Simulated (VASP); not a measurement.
# Nb3Te (Pm-3n) in VASP: single point with r2SCAN+U

Aim: the single point of Nb3Te with r2SCAN+U.

All numbers are computed with VASP 6.6.1; they aren't measurements. Logs are shortened: lines on timing, memory, paths and dates and some standing lists are left out, and cuts for length are marked.

### 1 The cell of the first run

The structure is cubic, space group Pm-3n (No. 223). Conventional cell: a = 5.261 Å, b = 5.261 Å, c = 5.261 Å, α = 90.00°, β = 90.00°, γ = 90.00°. Within 3.9 Å of Te (site symmetry m-3) lie 12 Nb at 2.94 Å. Within 3.5 Å of Nb (site symmetry -4m2) lie 10 Nb at 2.63 to 3.22 Å and 4 Te at 2.94 Å.

### 2 Single point, r2SCAN+U, collinear spin

File POSCAR:

```
Nb3Te
1.0
    5.2610000000      0.0000000000      0.0000000000
    0.0000000000      5.2610000000      0.0000000000
    0.0000000000      0.0000000000      5.2610000000
Te Nb
2 6
Direct
    0.0000000000      0.0000000000      0.0000000000
    0.5000000000      0.5000000000      0.5000000000
    0.2500000000      0.0000000000      0.5000000000
    0.5000000000      0.7500000000      0.0000000000
    0.7500000000      0.0000000000      0.5000000000
    0.5000000000      0.2500000000      0.0000000000
    0.0000000000      0.5000000000      0.7500000000
    0.0000000000      0.5000000000      0.2500000000
```

File INCAR.step1:

```
SYSTEM = Nb3Te
ALGO = Normal
EDIFF = 1E-4
ENCUT = 520
GGA = PE
ISMEAR = -1
ISPIN = 2
LASPH = .True.
LCHARG = .False.
LDAU = .True.
LDAUJ = 0 0
LDAUL = -1 2
LDAUTYPE = 2
LDAUU = 0 0.7
LMAXMIX = 4
LREAL = .False.
LWAVE = .True.
MAGMOM = 0 0 1 1 1 1 1 1
NBANDS = 59
NELM = 150
PREC = Accurate
SIGMA = 0.05
```

File INCAR.step2:

```
SYSTEM = Nb3Te
ALGO = Normal
EDIFF = 1E-6
ENCUT = 520
ISIF = 2
ISMEAR = -1
ISPIN = 2
ISTART = 1
LASPH = .True.
LCHARG = .False.
LDAU = .True.
LDAUJ = 0 0
LDAUL = -1 2
LDAUPRINT = 1
LDAUTYPE = 2
LDAUU = 0 0.7
LMAXMIX = 4
LMIXTAU = .True.
LORBIT = 11
LREAL = .False.
LWAVE = .False.
MAGMOM = 0 0 1 1 1 1 1 1
METAGGA = R2SCAN
NBANDS = 59
NELM = 150
PREC = Accurate
SIGMA = 0.05
```

File KPOINTS:

```
k-points
0
Gamma
  4 4 4
  0 0 0
```

Potentials or basis: VASP PAW PBE potentials, release 64 (Te, Nb_sv).

Launch:

```sh
$ cat potpaw_PBE.64/Te/POTCAR potpaw_PBE.64/Nb_sv/POTCAR > POTCAR
$ cp INCAR.step1 INCAR
$ mpirun -np 1 vasp_std > vasp.out
$ cp INCAR.step2 INCAR
$ mpirun -np 1 vasp_std > vasp.out
```

OUTCAR:

```text
SYSTEM = Nb3Te
   EDIFF = 1E-6
   ENCUT = 520
   ISIF = 2
   ISMEAR = -1
   ISPIN = 2
   ISTART = 1
   LASPH = .True.
   LORBIT = 11
   LREAL = .False.
   METAGGA = R2SCAN
   NELM = 150
   PREC = Accurate

 ion  position               nearest neighbor table
   1  0.000  0.000  0.000-   3 2.94   4 2.94   5 2.94   6 2.94   7 2.94   8 2.94   3 2.94   5 2.94
                             7 2.94   8 2.94   4 2.94   6 2.94
   2  0.500  0.500  0.500-   3 2.94   4 2.94   5 2.94   6 2.94   7 2.94   8 2.94   4 2.94   6 2.94
                             3 2.94   5 2.94   7 2.94   8 2.94
   3  0.250  0.000  0.500-   5 2.63   5 2.63   1 2.94   1 2.94   2 2.94   2 2.94
   4  0.500  0.750  0.000-   6 2.63   6 2.63   1 2.94   2 2.94   2 2.94   1 2.94
   5  0.750  0.000  0.500-   3 2.63   3 2.63   1 2.94   1 2.94   2 2.94   2 2.94
   6  0.500  0.250  0.000-   4 2.63   4 2.63   1 2.94   2 2.94   2 2.94   1 2.94
   7  0.000  0.500  0.750-   8 2.63   8 2.63   1 2.94   2 2.94   1 2.94   2 2.94
   8  0.000  0.500  0.250-   7 2.63   7 2.63   1 2.94   2 2.94   1 2.94   2 2.94

  LATTYP: Found a simple cubic cell.
 ALAT       =     5.2610000000

  Lattice vectors:

 A1 = (   5.2610000000,   0.0000000000,   0.0000000000)
 A2 = (   0.0000000000,   5.2610000000,   0.0000000000)
 A3 = (   0.0000000000,   0.0000000000,   5.2610000000)

Analysis of symmetry for initial positions (statically):
=====================================================================
 Subroutine PRICEL returns:
 Original cell was already a primitive cell.

 Routine SETGRP: Setting up the symmetry group for a
 simple cubic supercell.

 Subroutine GETGRP returns: Found 48 space group operations
 (whereof 24 operations were pure point group operations)
 out of a pool of 48 trial point group operations.

The static configuration has the point symmetry T_h .
 The point group associated with its full space group is O_h .

Analysis of symmetry for dynamics (positions and initial velocities):
=====================================================================
 Subroutine PRICEL returns:
 Original cell was already a primitive cell.

 Routine SETGRP: Setting up the symmetry group for a
 simple cubic supercell.

 Subroutine GETGRP returns: Found 48 space group operations
 (whereof 24 operations were pure point group operations)
 out of a pool of 48 trial point group operations.

The dynamic configuration has the point symmetry T_h .
 The point group associated with its full space group is O_h .

Analysis of structural, dynamic, and magnetic symmetry:
=====================================================================
 Subroutine PRICEL returns:
 Original cell was already a primitive cell.
[... 354 lines left out ...]
  free energy    TOTEN  =      -197.74727757 eV

  energy without entropy =     -197.73540681  energy(sigma->0) =     -197.74134219

 E-fermi :  12.8338     XC(G=0): -13.3757

 val. band max:       12.7117490132   @ k =   0.5000   0.5000   0.0000
 cond. band min:      13.0590957556   @ k =   0.2500   0.2500   0.2500
 fundamental gap:      0.3473467424
 Fermi energy:        12.8338302648

 spin component 1

 k-point     1 :       0.0000    0.0000    0.0000
  band No.  band energies     occupation
      1     -44.1509      1.00000
      2     -44.0632      1.00000
      3     -44.0632      1.00000
      4     -43.8116      1.00000
      5     -43.8116      1.00000
      6     -43.8116      1.00000
[... 589 lines left out ...]
     56      15.4160      0.00000
     57      15.4160      0.00000
 Fermi energy:        12.8338302648

 spin component 2

 k-point     1 :       0.0000    0.0000    0.0000
  band No.  band energies     occupation
      1     -44.1509      1.00000
      2     -44.0632      1.00000
      3     -44.0632      1.00000
      4     -43.8116      1.00000
      5     -43.8116      1.00000
      6     -43.8116      1.00000
[... 589 lines left out ...]
     56      15.4160      0.00000
     57      15.4160      0.00000
 [bands above 57 left out]

------------------------ aborting loop because EDIFF is reached ----------------------------------------

  FORCE on cell =-STRESS in cart. coord.  units (eV):
  Direction    XX          YY          ZZ          XY          YZ          ZX
  --------------------------------------------------------------------------------------
  -------------------------------------------------------------------------------------
  Total        1.5647322      1.5647322      1.5647322     -0.0000000     -0.0000000      0.0000000
  in kB       17.2165334     17.2165334     17.2165334     -0.0000000     -0.0000000      0.0000000
  external PRESSURE =      17.2165334 kB  Pullay stress =       0.0000000 kB

 VOLUME and BASIS-vectors are now :
 -----------------------------------------------------------------------------
  energy-cutoff  :      520.00
  volume of cell :      145.61
      direct lattice vectors                 reciprocal lattice vectors
     5.261000000  0.000000000  0.000000000     0.190077932  0.000000000  0.000000000
     0.000000000  5.261000000  0.000000000     0.000000000  0.190077932  0.000000000
     0.000000000  0.000000000  5.261000000     0.000000000  0.000000000  0.190077932

 POSITION                                       TOTAL-FORCE (eV/Angst)
 -----------------------------------------------------------------------------------
      0.00000      0.00000      0.00000         0.000000      0.000000     -0.000000
      2.63050      2.63050      2.63050         0.000000      0.000000     -0.000000
      1.31525      0.00000      2.63050        -0.000000     -0.000000      0.000000
      2.63050      3.94575      0.00000         0.000000     -0.000000      0.000000
      3.94575      0.00000      2.63050         0.000000      0.000000     -0.000000
      2.63050      1.31525      0.00000        -0.000000      0.000000     -0.000000
      0.00000      2.63050      3.94575         0.000000      0.000000     -0.000000
      0.00000      2.63050      1.31525         0.000000     -0.000000      0.000000
 -----------------------------------------------------------------------------------
    total drift:                                0.000000     -0.000000      0.000000

  FREE ENERGIE OF THE ION-ELECTRON SYSTEM (eV)
  ---------------------------------------------------
  free  energy   TOTEN  =      -197.7472775730 eV

  energy  without entropy=     -197.7354068086  energy(sigma->0) =     -197.74134219

 total charge

# of ion       s       p       d       tot
------------------------------------------
    1        1.304   2.007   0.199   3.510
    2        1.304   2.007   0.199   3.510
    3        2.169   6.003   2.529  10.701
    4        2.169   6.003   2.529  10.701
    5        2.169   6.003   2.529  10.701
    6        2.169   6.003   2.529  10.701
    7        2.169   6.003   2.529  10.701
    8        2.169   6.003   2.529  10.701
--------------------------------------------------
tot         15.620  40.030  15.574  71.224

 magnetization (x)

# of ion       s       p       d       tot
------------------------------------------
    1        0.000  -0.000  -0.000  -0.000
    2        0.000  -0.000  -0.000  -0.000
    3       -0.000  -0.000   0.000   0.000
    4       -0.000  -0.000   0.000   0.000
    5       -0.000  -0.000   0.000   0.000
    6       -0.000  -0.000   0.000   0.000
    7       -0.000  -0.000   0.000   0.000
    8       -0.000  -0.000   0.000   0.000
--------------------------------------------------
tot         -0.000  -0.000   0.000   0.000
```

OUTCAR.step1:

```text
SYSTEM = Nb3Te
   EDIFF = 1E-4
   ENCUT = 520
   GGA = PE
   ISMEAR = -1
   ISPIN = 2
[... 1459 lines left out ...]
      2.63050      1.31525      0.00000         0.000000     -0.000000     -0.000000
      0.00000      2.63050      3.94575         0.000000      0.000000      0.000000
      0.00000      2.63050      1.31525        -0.000000     -0.000000     -0.000000
 -----------------------------------------------------------------------------------
    total drift:                                0.000000     -0.000000      0.000000

  FREE ENERGIE OF THE ION-ELECTRON SYSTEM (eV)
  ---------------------------------------------------
  free  energy   TOTEN  =       -64.9348712131 eV

  energy  without entropy=      -64.9150562995  energy(sigma->0) =      -64.92496376
```

OSZICAR.step1:

```text
N       E                     dE             d eps       ncg     rms          rms(c)
DAV:   1     0.114261289495E+04    0.11426E+04   -0.47112E+04  2360   0.156E+03
DAV:   2     0.333266373839E+02   -0.11093E+04   -0.10796E+04  2856   0.644E+02
DAV:   3    -0.585874843201E+02   -0.91914E+02   -0.89364E+02  3920   0.136E+02
DAV:   4    -0.660047822955E+02   -0.74173E+01   -0.73191E+01  4128   0.339E+01
DAV:   5    -0.664004261737E+02   -0.39564E+00   -0.39318E+00  3928   0.800E+00    0.198E+01
DAV:   6    -0.651320498084E+02    0.12684E+01   -0.43285E+00  3493   0.112E+01    0.755E+00
DAV:   7    -0.649229781745E+02    0.20907E+00   -0.15334E+00  3453   0.591E+00    0.425E+00
DAV:   8    -0.649309441201E+02   -0.79659E-02   -0.19998E-01  3712   0.212E+00    0.195E+00
DAV:   9    -0.649322381115E+02   -0.12940E-02   -0.30501E-02  3709   0.864E-01    0.973E-01
DAV:  10    -0.649343087908E+02   -0.20707E-02   -0.10226E-02  3360   0.640E-01    0.280E-01
DAV:  11    -0.649348317694E+02   -0.52298E-03   -0.17855E-03  3544   0.235E-01    0.137E-01
DAV:  12    -0.649348712131E+02   -0.39444E-04   -0.10903E-04  1992   0.729E-02
   1 F= -.64934871E+02 E0= -.64924964E+02  d E =-.198149E-01  mag=     0.0014
```

It took 5 min on 1 thread of Intel Xeon 6975P-C (Granite Rapids), shared host; peak memory 0.38 GiB.

What came out:

* Free energy: -197.7473 eV
* Pressure: 1.7 GPa
* Band gap on the k mesh: zero (filled and empty bands overlap)
* Net moment: 0.00 μB per cell
* Valence electrons inside the program's atomic spheres: Te 3.51; Nb 10.70

Eigenvalues of the final occupation matrices:
```tsv
site	spin	trace	eigenvalues
site 3 d	1	1.28	0.20 0.22 0.22 0.28 0.35
site 3 d	2	1.28	0.20 0.22 0.22 0.28 0.35
site 4 d	1	1.28	0.20 0.22 0.22 0.28 0.35
site 4 d	2	1.28	0.20 0.22 0.22 0.28 0.35
site 5 d	1	1.28	0.20 0.22 0.22 0.28 0.35
site 5 d	2	1.28	0.20 0.22 0.22 0.28 0.35
site 6 d	1	1.28	0.20 0.22 0.22 0.28 0.35
site 6 d	2	1.28	0.20 0.22 0.22 0.28 0.35
site 7 d	1	1.28	0.20 0.22 0.22 0.28 0.35
site 7 d	2	1.28	0.20 0.22 0.22 0.28 0.35
site 8 d	1	1.28	0.20 0.22 0.22 0.28 0.35
site 8 d	2	1.28	0.20 0.22 0.22 0.28 0.35
```

Caveat: the PAW data sets were made with another functional, which shifts forces and pressure a little; spin-orbit coupling is left out, which moves the levels of the heavy elements; the U is typed as a test and isn't derived for this compound.

The gap in the log of VASP goes by the Fermi energy; the results here count the filled bands.